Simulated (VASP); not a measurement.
# PIr2 (Fm-3m) in VASP: notebook

PIr2 is run at these levels: BLYP+D3(BJ), r2SCAN; tasks: single point, relaxation of cell and atoms.

Program: VASP 6.6.1. These are calculated values, not measurements. Logs are shortened: lines on timing, memory, paths and dates and some standing lists are left out, and cuts for length are marked.

### Step 1. The cell of the first run

The structure is cubic, space group Fm-3m (No. 225). The conventional cell has a = 5.560 Å, b = 5.560 Å, c = 5.560 Å, α = 90.00°, β = 90.00°, γ = 90.00°. Within 3.2 Å of P (site symmetry m-3m) lie 8 Ir at 2.41 Å. Ir (site symmetry -43m) has 4 P at 2.41 Å and 6 Ir at 2.78 Å within 3.2 Å.

### Step 2. Single point, BLYP+D3(BJ)

Contents of INCAR:

```
PREC = Accurate ; ENCUT = 500
EDIFF = 1E-6 ; ISMEAR = -1
SIGMA = 0.05 ; LREAL = False
LASPH = True ; NELM = 120
ALGO = Normal ; ISIF = 2
LWAVE = False ; LCHARG = False
GGA = B5 ; ALDAX = 1.0
AGGAX = 1.0 ; AGGAC = 1.0
ALDAC = 0.0 ; IVDW = 12
VDW_S6 = 1.0 ; VDW_S8 = 2.6996
VDW_A1 = 0.4298 ; VDW_A2 = 4.2359
NBANDS = 18 ; GGA_COMPAT = False
```

Contents of KPOINTS:

```
regular mesh
0
Gamma
  9 9 9
```

Contents of POSCAR:

```
PIr2
1.0
    0.0000000000      2.7801918769      2.7801918769
    2.7801918769      0.0000000000      2.7801918769
    2.7801918769      2.7801918769      0.0000000000
P Ir
1 2
Direct
    0.0000000000      0.0000000000      0.0000000000
    0.2500000000      0.2500000000      0.2500000000
    0.7500000000      0.7500000000      0.7500000000
```

Potentials or basis: VASP PAW PBE potentials, release 64 (P, Ir).

Started as:

```console
> cat potpaw_PBE.64/P/POTCAR potpaw_PBE.64/Ir/POTCAR > POTCAR
> mpirun -np 1 vasp_std > vasp.out
```

OUTCAR:

```text
PREC = Accurate
   ENCUT = 500
   EDIFF = 1E-6
   ISMEAR = -1
   LREAL = False
   LASPH = True
   NELM = 120
   ISIF = 2
   GGA = B5
   IVDW = 12
 IVDW          = 12

 ion  position               nearest neighbor table
   1  0.000  0.000  0.000-   3 2.41   3 2.41   3 2.41   2 2.41   3 2.41   2 2.41   2 2.41   2 2.41

   2  0.250  0.250  0.250-   1 2.41   1 2.41   1 2.41   1 2.41   3 2.78   3 2.78   3 2.78   3 2.78
                             3 2.78   3 2.78
   3  0.750  0.750  0.750-   1 2.41   1 2.41   1 2.41   1 2.41   2 2.78   2 2.78   2 2.78   2 2.78
                             2 2.78   2 2.78

  LATTYP: Found a face centered cubic cell.
 ALAT       =     5.5603837538

  Lattice vectors:

 A1 = (   0.0000000000,   2.7801918769,   2.7801918769)
 A2 = (   2.7801918769,   0.0000000000,   2.7801918769)
 A3 = (   2.7801918769,   2.7801918769,   0.0000000000)

Analysis of symmetry for initial positions (statically):
=====================================================================
 Subroutine PRICEL returns:
 Original cell was already a primitive cell.

 Routine SETGRP: Setting up the symmetry group for a
 face centered cubic supercell.

 Subroutine GETGRP returns: Found 48 space group operations
 (whereof 48 operations were pure point group operations)
 out of a pool of 48 trial point group operations.

The static configuration has the point symmetry O_h .

Analysis of symmetry for dynamics (positions and initial velocities):
=====================================================================
 Subroutine PRICEL returns:
 Original cell was already a primitive cell.

 Routine SETGRP: Setting up the symmetry group for a
 face centered cubic supercell.

 Subroutine GETGRP returns: Found 48 space group operations
 (whereof 48 operations were pure point group operations)
 out of a pool of 48 trial point group operations.

The dynamic configuration has the point symmetry O_h .

 Subroutine INISYM returns: Found 48 space group operations
 (whereof 48 operations are pure point group operations),
 and found     1 'primitive' translations

----------------------------------------------------------------------------------------

                                     Primitive cell

  volume of cell :      42.9788

[... 85 lines left out ...]
   LNONCOLLINEAR =      F non collinear calculations
   LSORBIT =      F    spin-orbit coupling
   LASPH  =      T    aspherical Exc in radial PAW
   ENCUT  =  500.0 eV  36.75 Ry    6.06 a.u.   7.17  7.17  7.17*2*pi/ulx,y,z
   NELM   =    120;   NELMIN=  2; NELMDL= -5     # of ELM steps
   EDIFF  = 0.1E-05   stopping-criterion for ELM
   LREAL  =      F    real-space projection
   EDIFFG = 0.1E-04   stopping-criterion for IOM
   NSW    =      0    number of steps for IOM
   IBRION =     -1    ionic relax: 0-MD 1-quasi-New 2-CG
   NFREE  =      0    steps in history (QN), initial steepest desc. (CG)
   ISIF   =      2    stress and relaxation
   ISYM   =      2    0-nonsym 1-usesym 2-fastsym
   POTIM  = 0.5000    time-step for ionic-motion
   TEBEG  =    0.0;   TEEND  =   0.0 temperature during run
   PSTRESS=    0.0 pullay stress
   NELECT =      23.0000    total number of electrons
   NUPDOWN=      -1.0000    fix difference up-down
   EMIN   =  10.00;   EMAX   =-10.00  energy-range for DOS
   EFERMI =   0.00;   METHOD = LEGACY
   ISMEAR =    -1;   SIGMA  =   0.05  broadening in eV -4-tet -1-fermi 0-gaus
   EFERMI_NEDOS =   21; number of points for ismear=-14 and -15
   IALGO  =     38    algorithm
   IMIX   =      4    mixing-type and parameters
     AMIX     =   0.40;   BMIX     =  1.00
     AMIX_MAG =   1.60;   BMIX_MAG =  1.00
  volume/ion in A,a.u.               =      14.33        96.68
  Fermi-wavevector in a.u.,A,eV,Ry     =   1.329126  2.511683 24.035708  1.766575
  Thomas-Fermi vector in A             =   2.458311
   LORBIT       =      0    0 simple, 1 ext, 2 COOP (PROOUT), +10 PAW based schemes
   GGA     = B5    functional components
   LHFCALC =     F    Hartree Fock is set to
   AEXX    =    0.0000 exact exchange contribution
   IVDW    =    12    specifies the selected vdW correction
   LEPSILON=     F    determine dielectric tensor
   LRPA    =     F    only Hartree local field effects (RPA)
 non-spin polarized calculation
  energy-cutoff  :      500.00
  volume of cell :       42.98
 maximum number of plane-waves:      1113
 NGX is ok and might be reduce to    30
   NGX = 15   NGY = 15   NGZ = 15

 number of electron      22.9999999 magnetization

 Free energy of the ion-electron system (eV)
  ---------------------------------------------------
  ext. energy  EPLUGINS =         0.00000000
  ---------------------------------------------------
  free energy    TOTEN  =       -20.26866995 eV

  energy without entropy =      -20.26294004  energy(sigma->0) =      -20.26580499

 E-fermi :  10.3332     XC(G=0): -12.1947

 val. band max:       10.2973701230   @ k =  -0.1111   0.1111   0.0000
 cond. band min:      10.4525753934   @ k =   0.3333   0.1111   0.0000
 fundamental gap:      0.1552052704
 Fermi energy:        10.3332359439

 k-point     1 :       0.0000    0.0000    0.0000
  band No.  band energies     occupation
      1      -4.0050      2.00000
      2       2.8739      2.00000
      3       2.8739      2.00000
      4       2.8739      2.00000
      5       4.5444      2.00000
      6       4.5444      2.00000
[... 481 lines left out ...]
      5       5.2384      2.00000
      6       5.3511      2.00000
[... 10 lines left out ...]
     17      19.2523      0.00000
     18      19.9580      0.00000

 [... further k-points ...]

------------------------ aborting loop because EDIFF is reached ----------------------------------------

 Edisp (eV)   -4.40748

 E8    (eV) :    -3.2542

  FORCE on cell =-STRESS in cart. coord.  units (eV):
  Direction    XX          YY          ZZ          XY          YZ          ZX
  --------------------------------------------------------------------------------------
  -------------------------------------------------------------------------------------
  Total       0.66703     0.66703     0.66703     0.00000     0.00000     0.00000
  in kB      24.86582    24.86582    24.86582     0.00000     0.00000     0.00000
  external pressure =       24.87 kB  Pullay stress =        0.00 kB

 VOLUME and BASIS-vectors are now :
 -----------------------------------------------------------------------------
  energy-cutoff  :      500.00
  volume of cell :       42.98
      direct lattice vectors                 reciprocal lattice vectors
     0.000000000  2.780191877  2.780191877    -0.179843702  0.179843702  0.179843702
     2.780191877  0.000000000  2.780191877     0.179843702 -0.179843702  0.179843702
     2.780191877  2.780191877  0.000000000     0.179843702  0.179843702 -0.179843702

 POSITION                                       TOTAL-FORCE (eV/Angst)
 -----------------------------------------------------------------------------------
      0.00000      0.00000      0.00000        -0.000000     -0.000000      0.000000
      1.39010      1.39010      1.39010         0.000000      0.000000      0.000000
      4.17029      4.17029      4.17029        -0.000000      0.000000     -0.000000
 -----------------------------------------------------------------------------------
    total drift:                               -0.000000      0.000000      0.000000

  FREE ENERGIE OF THE ION-ELECTRON SYSTEM (eV)
  ---------------------------------------------------
  free  energy   TOTEN  =       -24.6761471766 eV

  energy  without entropy=      -24.6704172652  energy(sigma->0) =      -24.67328222
```

OSZICAR:

```text
N       E                     dE             d eps       ncg     rms          rms(c)
DAV:   1     0.189925004020E+03    0.18993E+03   -0.10031E+04  1260   0.115E+03
DAV:   2    -0.113509547241E+02   -0.20128E+03   -0.18955E+03  1264   0.334E+02
DAV:   3    -0.210576102615E+02   -0.97067E+01   -0.95038E+01  1662   0.781E+01
DAV:   4    -0.212552335423E+02   -0.19762E+00   -0.19692E+00  1512   0.108E+01
DAV:   5    -0.212597804315E+02   -0.45469E-02   -0.45456E-02  1578   0.159E+00    0.238E+01
DAV:   6    -0.203384878778E+02    0.92129E+00   -0.24972E+00  1704   0.180E+01    0.873E+00
DAV:   7    -0.202883541167E+02    0.50134E-01   -0.12312E-01  1358   0.279E+00    0.473E+00
DAV:   8    -0.202694236577E+02    0.18930E-01   -0.26784E-02  1328   0.960E-01    0.591E-01
DAV:   9    -0.202686306722E+02    0.79299E-03   -0.18858E-03  1448   0.415E-01    0.295E-01
DAV:  10    -0.202686753446E+02   -0.44672E-04   -0.46409E-04  1450   0.154E-01    0.391E-02
DAV:  11    -0.202686705435E+02    0.48011E-05   -0.31927E-05  1538   0.520E-02    0.207E-02
DAV:  12    -0.202686699495E+02    0.59399E-06   -0.24849E-06  1450   0.122E-02
   1 F= -.24676147E+02 E0= -.24673282E+02  d E =-.572991E-02
```

It took 71 s on 1 thread of Intel Xeon (Emerald Rapids), shared host; peak memory 0.19 GiB.

Results:

| Item | Value |
| --- | --- |
| Free energy | -24.6761 eV |
| Pressure | 2.5 GPa |
| Band gap on the k mesh | zero (an odd number of electrons rules out a gap without spin polarisation) |
| Dispersion energy per atom | -1.469 eV |

Caveat: the dispersion term is far too large for a dense solid, which distorts pressure and volume; the PAW data sets were made with another functional, which shifts forces and pressure a little; spin-orbit coupling is left out, which moves the levels of the heavy elements.

### Step 3. Relaxation of cell and atoms, r2SCAN

This run uses another cell than the first one, of 14.13 Å³/atom.

Contents of POSCAR:

```
PIr2
1.0
    0.0000000000      2.7675000000      2.7675000000
    2.7675000000      0.0000000000      2.7675000000
    2.7675000000      2.7675000000      0.0000000000
P Ir
1 2
Direct
    0.0000000000      0.0000000000      0.0000000000
    0.2500000000      0.2500000000      0.2500000000
    0.7500000000      0.7500000000      0.7500000000
```

Contents of INCAR.step1:

```
SYSTEM = PIr2
ALGO = Normal
EDIFF = 1E-5
EDIFFG = -0.005
ENCUT = 550
GGA = PE
GGA_COMPAT = .False.
IBRION = 2
ISIF = 3
ISMEAR = -1
LASPH = .True.
LCHARG = .False.
LREAL = .False.
LWAVE = .True.
NELM = 120
NELMIN = 4
NSW = 100
PREC = Accurate
SIGMA = 0.05
```

Contents of INCAR.step2:

```
SYSTEM = PIr2
ALGO = Normal
EDIFF = 1E-7
EDIFFG = -0.01
ENCUT = 550
GGA_COMPAT = .False.
IBRION = 2
ISIF = 3
ISMEAR = -1
ISTART = 1
LASPH = .True.
LCHARG = .False.
LMIXTAU = .True.
LREAL = .False.
LWAVE = .False.
METAGGA = R2SCAN
NELM = 120
NELMIN = 4
NSW = 50
PREC = Accurate
SIGMA = 0.05
```

Contents of KPOINTS:

```
k-points
0
Gamma
  9 9 9
  0 0 0
```

Potentials or basis: VASP PAW PBE potentials, release 64 (P, Ir).

Started as:

```console
> cat potpaw_PBE.64/P/POTCAR potpaw_PBE.64/Ir/POTCAR > POTCAR
> cp INCAR.step1 INCAR
> mpirun -np 1 vasp_std > vasp.out
> cp INCAR.step2 INCAR
> mpirun -np 1 vasp_std > vasp.out
```

Wall time 6.7 min (1 thread of Intel Xeon 8481C, shared host); peak memory 0.2 GiB.

It converged, with:

```
Free energy                           : -115.1376 eV
Relaxed volume                        : 14.30 Å³/atom
Relaxed cell                          : a = 3.930 Å, b = 3.930 Å, c = 3.930 Å, α = 60.00°, β = 60.00°, γ = 60.00°
Space group after relaxing (to 0.1 Å) : Fm-3m (No. 225)
Energy gained by relaxing             : 2.0 meV/atom
Ionic steps                           : 3
Pressure after relaxing               : 0.0 GPa
Band gap on the k mesh                : zero (an odd number of electrons rules out a gap without spin polarisation)
```

Step by step:
```csv
step,energy change (eV),largest force (eV/Å),pressure (GPa),volume (Å³)
1,0.0000,0.0000,3.78,42.39
2,0.0440,0.0000,-9.86,44.47
3,-0.0060,0.0000,-0.02,42.91
```

Final structure:
```xyz
3
Lattice="0.0000 2.7788 2.7788 2.7788 0.0000 2.7788 2.7788 2.7788 0.0000" Properties=species:S:1:pos:R:3 pbc="T T T"
P     0.0000    0.0000    0.0000
Ir    1.3894    1.3894    1.3894
Ir    4.1682    4.1682    4.1682
```

Levels at points of the mesh, in eV from the Fermi level:
```
           k point  band 10  band 11  band 12  band 13  band 14  band 15
(0.00, 0.00, 0.00)     0.82     1.72     1.72     4.62     4.62     4.62
```

Caveat: the PAW data sets were made with another functional, which shifts forces and pressure a little; spin-orbit coupling is left out, which moves the levels of the heavy elements.

The gap in the log of VASP goes by the Fermi energy; the results here count the filled bands.